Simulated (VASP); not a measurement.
# TeAs (I4mm) in VASP: further runs, part 2 of 2

VASP 6.6.1. Earlier steps stand in the parts before.

### 4 Single point, r2SCAN

POSCAR

```
TeAs
1.0
    0.0000000000      2.9676670000      2.9676670000
    2.9676670000      0.0000000000      2.9676670000
    2.9676670000      2.9676670000      0.0000000000
Te As
1 1
Direct
    0.5421206288      0.5421206288      0.4578793712
    0.0000000000      0.0000000000      0.0000000000
```

INCAR.step1

```
SYSTEM = TeAs
ALGO = Normal ; EDIFF = 1E-4
ENCUT = 520 ; GGA = PE
ISMEAR = 0 ; LASPH = .TRUE.
LCHARG = .FALSE. ; LREAL = .FALSE.
LWAVE = .TRUE. ; NBANDS = 12
NELM = 80 ; PREC = Accurate
SIGMA = 0.15
```

INCAR.step2

```
SYSTEM = TeAs
ALGO = Normal ; EDIFF = 1E-6
ENCUT = 520 ; ISIF = 2
ISMEAR = 0 ; ISTART = 1
LASPH = .TRUE. ; LCHARG = .FALSE.
LMIXTAU = .TRUE. ; LREAL = .FALSE.
LWAVE = .FALSE. ; METAGGA = R2SCAN
NBANDS = 12 ; NELM = 80
PREC = Accurate ; SIGMA = 0.15
```

KPOINTS

```
k-points
0
G
  14 14 14
  0 0 0
```

Launch:

```console
$ cat potpaw_PBE.64/Te/POTCAR potpaw_PBE.64/As/POTCAR > POTCAR
$ cp INCAR.step1 INCAR
$ mpirun -np 1 vasp_std > vasp.out
$ cp INCAR.step2 INCAR
$ mpirun -np 1 vasp_std > vasp.out
```

Run time: 4.3 min. Hardware: 1 thread of Intel Xeon 6975P-C, shared host; peak memory 0.31 GiB.

It converged, with:

| Item | Value |
| --- | --- |
| Free energy | -39.7369 eV |
| Pressure | 0.6 GPa |
| Largest force | 0.760 eV/Å |

Forces on the atoms (eV/Å):
```
Te   0.000  0.000 -0.760
As   0.000  0.000  0.760
```

Stress tensor (GPa, compression positive):
```
0.45 0.00 0.00
0.00 0.45 0.00
0.00 0.00 1.03
```

Levels at points of the mesh, in eV from the Fermi level:
| k point | band 2 | band 3 | band 4 | band 5 | band 6 | band 7 | band 8 | band 9 |
| --- | --- | --- | --- | --- | --- | --- | --- | --- |
| (0.00, 0.00, 0.00) | -7.23 | -3.24 | -2.84 | -2.84 | 1.84 | 1.84 | 2.48 | 5.29 |
| (0.50, 0.00, 0.00) | -11.68 | -2.79 | -2.12 | -1.62 | -1.29 | -0.58 | -0.28 | 8.42 |
| (0.50, 0.50, 0.00) | -10.55 | -6.52 | -4.84 | -4.84 | 2.40 | 4.16 | 4.16 | 6.09 |
| (0.00, 0.50, 0.50) | -9.93 | -6.87 | -4.90 | -4.73 | 1.64 | 4.33 | 4.79 | 5.83 |

Caveat: the cell differs from its parent crystal (all Te atoms moved -0.250 Å, as atom 1 towards its neighbour atom 2 (As) at 2.968 Å); the PAW data sets were made with another functional, which shifts forces and pressure a little; spin-orbit coupling is left out, which moves the levels of the heavy elements.

### 5 Single point, r2SCAN

Changes to POSCAR since step 4:

```diff
@@ -8,3 +8,3 @@
 Direct
-    0.5421206288      0.5421206288      0.4578793712
+    0.4789396856      0.4789396856      0.5210603144
     0.0000000000      0.0000000000      0.0000000000
```

INCAR.step1

```
SYSTEM = TeAs
ALGO = Normal
EDIFF = 1E-4
ENCUT = 520
GGA = PE
ISMEAR = 0
LASPH = .True.
LCHARG = .False.
LREAL = .False.
LWAVE = .True.
NBANDS = 12
NELM = 100
PREC = Accurate
SIGMA = 0.15
```

INCAR.step2

```
SYSTEM = TeAs
ALGO = Normal
EDIFF = 1E-7
ENCUT = 520
ISIF = 2
ISMEAR = 0
ISTART = 1
LASPH = .True.
LCHARG = .False.
LMIXTAU = .True.
LREAL = .False.
LWAVE = .False.
METAGGA = R2SCAN
NBANDS = 12
NELM = 100
PREC = Accurate
SIGMA = 0.15
```

KPOINTS

```
k-points
0
Gamma
  14 14 14
  0 0 0
```

Launch:

```console
$ cat potpaw_PBE.64/Te/POTCAR potpaw_PBE.64/As/POTCAR > POTCAR
$ cp INCAR.step1 INCAR
$ mpirun -np 1 vasp_std > vasp.out
$ cp INCAR.step2 INCAR
$ mpirun -np 1 vasp_std > vasp.out
```

It took 4.9 min on 1 thread of Intel Xeon 6975P-C, shared host; peak memory 0.31 GiB.

The run converged. Its results:

```yaml
Free_energy: -39.8082 eV
Pressure: -0.7 GPa
Largest_force: 0.377 eV/Å
```

Forces on the atoms (eV/Å):
```
Te   0.000  0.000  0.377
As   0.000  0.000 -0.377
```

Levels at points of the mesh, in eV from the Fermi level:
| k point | band 2 | band 3 | band 4 | band 5 | band 6 | band 7 | band 8 | band 9 |
| --- | --- | --- | --- | --- | --- | --- | --- | --- |
| (0.00, 0.00, 0.00) | -7.14 | -2.90 | -2.80 | -2.80 | 2.29 | 2.29 | 2.46 | 5.37 |
| (0.50, 0.00, 0.00) | -11.75 | -2.18 | -1.88 | -1.33 | -1.29 | -0.96 | -0.35 | 8.79 |
| (0.50, 0.50, 0.00) | -10.03 | -6.65 | -4.71 | -4.71 | 2.52 | 4.25 | 4.25 | 6.04 |
| (0.00, 0.50, 0.50) | -9.87 | -6.75 | -4.73 | -4.68 | 2.29 | 4.30 | 4.45 | 5.98 |

Caveat: the cell differs from its parent crystal (all Te atoms moved +0.125 Å, as atom 1 towards its neighbour atom 2 (As) at 2.968 Å); the PAW data sets were made with another functional, which shifts forces and pressure a little; spin-orbit coupling is left out, which moves the levels of the heavy elements.

### 6 Single point, r2SCAN

Changes to POSCAR since step 5:

```diff
@@ -8,3 +8,3 @@
 Direct
-    0.4789396856      0.4789396856      0.5210603144
+    0.4262888997      0.4262888997      0.5737111003
     0.0000000000      0.0000000000      0.0000000000
```

INCAR.step1

```
SYSTEM = TeAs
ALGO = Normal
EDIFF = 1E-4
ENCUT = 520
GGA = PE
ISMEAR = 0
LASPH = .TRUE.
LCHARG = .FALSE.
LREAL = .FALSE.
LWAVE = .TRUE.
NBANDS = 12
NELM = 60
PREC = Accurate
SIGMA = 0.15
```

INCAR.step2

```
SYSTEM = TeAs
ALGO = Normal
EDIFF = 1E-6
ENCUT = 520
ISIF = 2
ISMEAR = 0
ISTART = 1
LASPH = .TRUE.
LCHARG = .FALSE.
LMIXTAU = .TRUE.
LREAL = .FALSE.
LWAVE = .FALSE.
METAGGA = R2SCAN
NBANDS = 12
NELM = 60
PREC = Accurate
SIGMA = 0.15
```

KPOINTS

```
k-points
0
G
  14 14 14
  0 0 0
```

Potentials or basis: VASP PAW PBE potentials, release 64 (Te, As).

Launch:

```console
$ cat potpaw_PBE.64/Te/POTCAR potpaw_PBE.64/As/POTCAR > POTCAR
$ cp INCAR.step1 INCAR
$ mpirun -np 1 vasp_std > vasp.out
$ cp INCAR.step2 INCAR
$ mpirun -np 1 vasp_std > vasp.out
```

OUTCAR:

```text
SYSTEM = TeAs
   EDIFF = 1E-6
   ENCUT = 520
   ISIF = 2
   ISMEAR = 0
   ISTART = 1
   LASPH = .TRUE.
   LREAL = .FALSE.
   METAGGA = R2SCAN
   NELM = 60
   PREC = Accurate

 ion  position               nearest neighbor table
   1  0.426  0.426  0.574-   2 2.53   2 3.00   2 3.00   2 3.00   2 3.00
   2  0.000  0.000  0.000-   1 2.53   1 3.00   1 3.00   1 3.00   1 3.00

  LATTYP: Found a face centered cubic cell.
 ALAT       =     5.9353340000

  Lattice vectors:

 A1 = (   0.0000000000,   2.9676670000,   2.9676670000)
 A2 = (   2.9676670000,   0.0000000000,   2.9676670000)
 A3 = (   2.9676670000,   2.9676670000,   0.0000000000)

Analysis of symmetry for initial positions (statically):
[... 5 lines left out ...]
 face centered cubic supercell.

 Subroutine GETGRP returns: Found  8 space group operations
 (whereof  8 operations were pure point group operations)
 out of a pool of 48 trial point group operations.

The static configuration has the point symmetry C_4v.

Analysis of symmetry for dynamics (positions and initial velocities):
[... 5 lines left out ...]
 face centered cubic supercell.

 Subroutine GETGRP returns: Found  8 space group operations
 (whereof  8 operations were pure point group operations)
 out of a pool of 48 trial point group operations.

[... 152 lines left out ...]
 fundamental gap:      0.0033046761
 Fermi energy:         6.7344590373

 k-point     1 :       0.0000    0.0000    0.0000
  band No.  band energies     occupation
      1      -8.8288      2.00000
      2      -0.6336      2.00000
      3       2.7333      2.00000
      4       3.8559      2.00000
      5       3.8559      2.00000
      6       7.5645      0.00000
      7       7.5645      0.00000
      8       9.3627      0.00000
      9      11.8994      0.00000
     10      12.5801      0.00000
     11      12.5801      0.00000
     12      13.7352      0.00000
[... 331 lines left out ...]
 k-point    24 :       0.0000   -0.4286    0.0714
  band No.  band energies     occupation
      1      -6.9564      2.00000
      2      -4.7122      2.00000
      3       2.7658      2.00000
      4       3.6377      2.00000
      5       4.2568      2.00000
      6       5.9741      2.00000
      7       6.6324      1.66404
      8       7.4271      0.00000
      9      13.9455      0.00000
     10      15.2629      0.00000
     11      15.8033      0.00000
     12      16.5844      0.00000

 [... further k-points ...]
[... 5 lines left out ...]
  --------------------------------------------------------------------------------------
  -------------------------------------------------------------------------------------
  Total        1.4343342      1.4343342      1.7259517      0.0000000     -0.0000000      0.0000000
  in kB       43.9628099     43.9628099     52.9009811      0.0000000     -0.0000000      0.0000000
  external PRESSURE =      46.9422003 kB  Pullay stress =       0.0000000 kB

 VOLUME and BASIS-vectors are now :
 -----------------------------------------------------------------------------
  energy-cutoff  :      520.00
  volume of cell :       52.27
      direct lattice vectors                 reciprocal lattice vectors
     0.000000000  2.967667000  2.967667000    -0.168482515  0.168482515  0.168482515
     2.967667000  0.000000000  2.967667000     0.168482515 -0.168482515  0.168482515
     2.967667000  2.967667000  0.000000000     0.168482515  0.168482515 -0.168482515

 POSITION                                       TOTAL-FORCE (eV/Angst)
 -----------------------------------------------------------------------------------
      2.96767      2.96767      2.53017         0.000000      0.000000      1.423550
      0.00000      0.00000      0.00000         0.000000      0.000000     -1.423550
 -----------------------------------------------------------------------------------
    total drift:                               -0.000000     -0.000000     -0.000105

  FREE ENERGIE OF THE ION-ELECTRON SYSTEM (eV)
  ---------------------------------------------------
  free  energy   TOTEN  =       -39.5457210826 eV

  energy  without entropy=      -39.5336455590  energy(sigma->0) =      -39.53968332
```

It took 4.5 min on 1 thread of Intel Xeon 6975P-C, shared host; peak memory 0.31 GiB.

What came out:

```
Free energy   : -39.5457 eV
Pressure      : 4.7 GPa
Largest force : 1.424 eV/Å
```

Forces on the atoms (eV/Å):
```
Te   0.000  0.000  1.424
As   0.000  0.000 -1.424
```

Levels at points of the mesh, in eV from the Fermi level:
```
           k point  band 3  band 4  band 5  band 6  band 7  band 8
(0.00, 0.00, 0.00)   -4.00   -2.88   -2.88    0.83    0.83    2.63
(0.50, 0.00, 0.00)   -3.74   -2.63   -2.22   -1.27   -0.39    0.25
(0.50, 0.50, 0.00)   -6.20   -5.14   -5.14    2.15    3.98    3.98
(0.00, 0.50, 0.50)   -7.15   -5.22   -4.77    0.41    4.52    5.32
```

Caveat: the cell differs from its parent crystal (all Te atoms moved +0.438 Å, as atom 1 towards its neighbour atom 2 (As) at 2.968 Å); the PAW data sets were made with another functional, which shifts forces and pressure a little; spin-orbit coupling is left out, which moves the levels of the heavy elements.
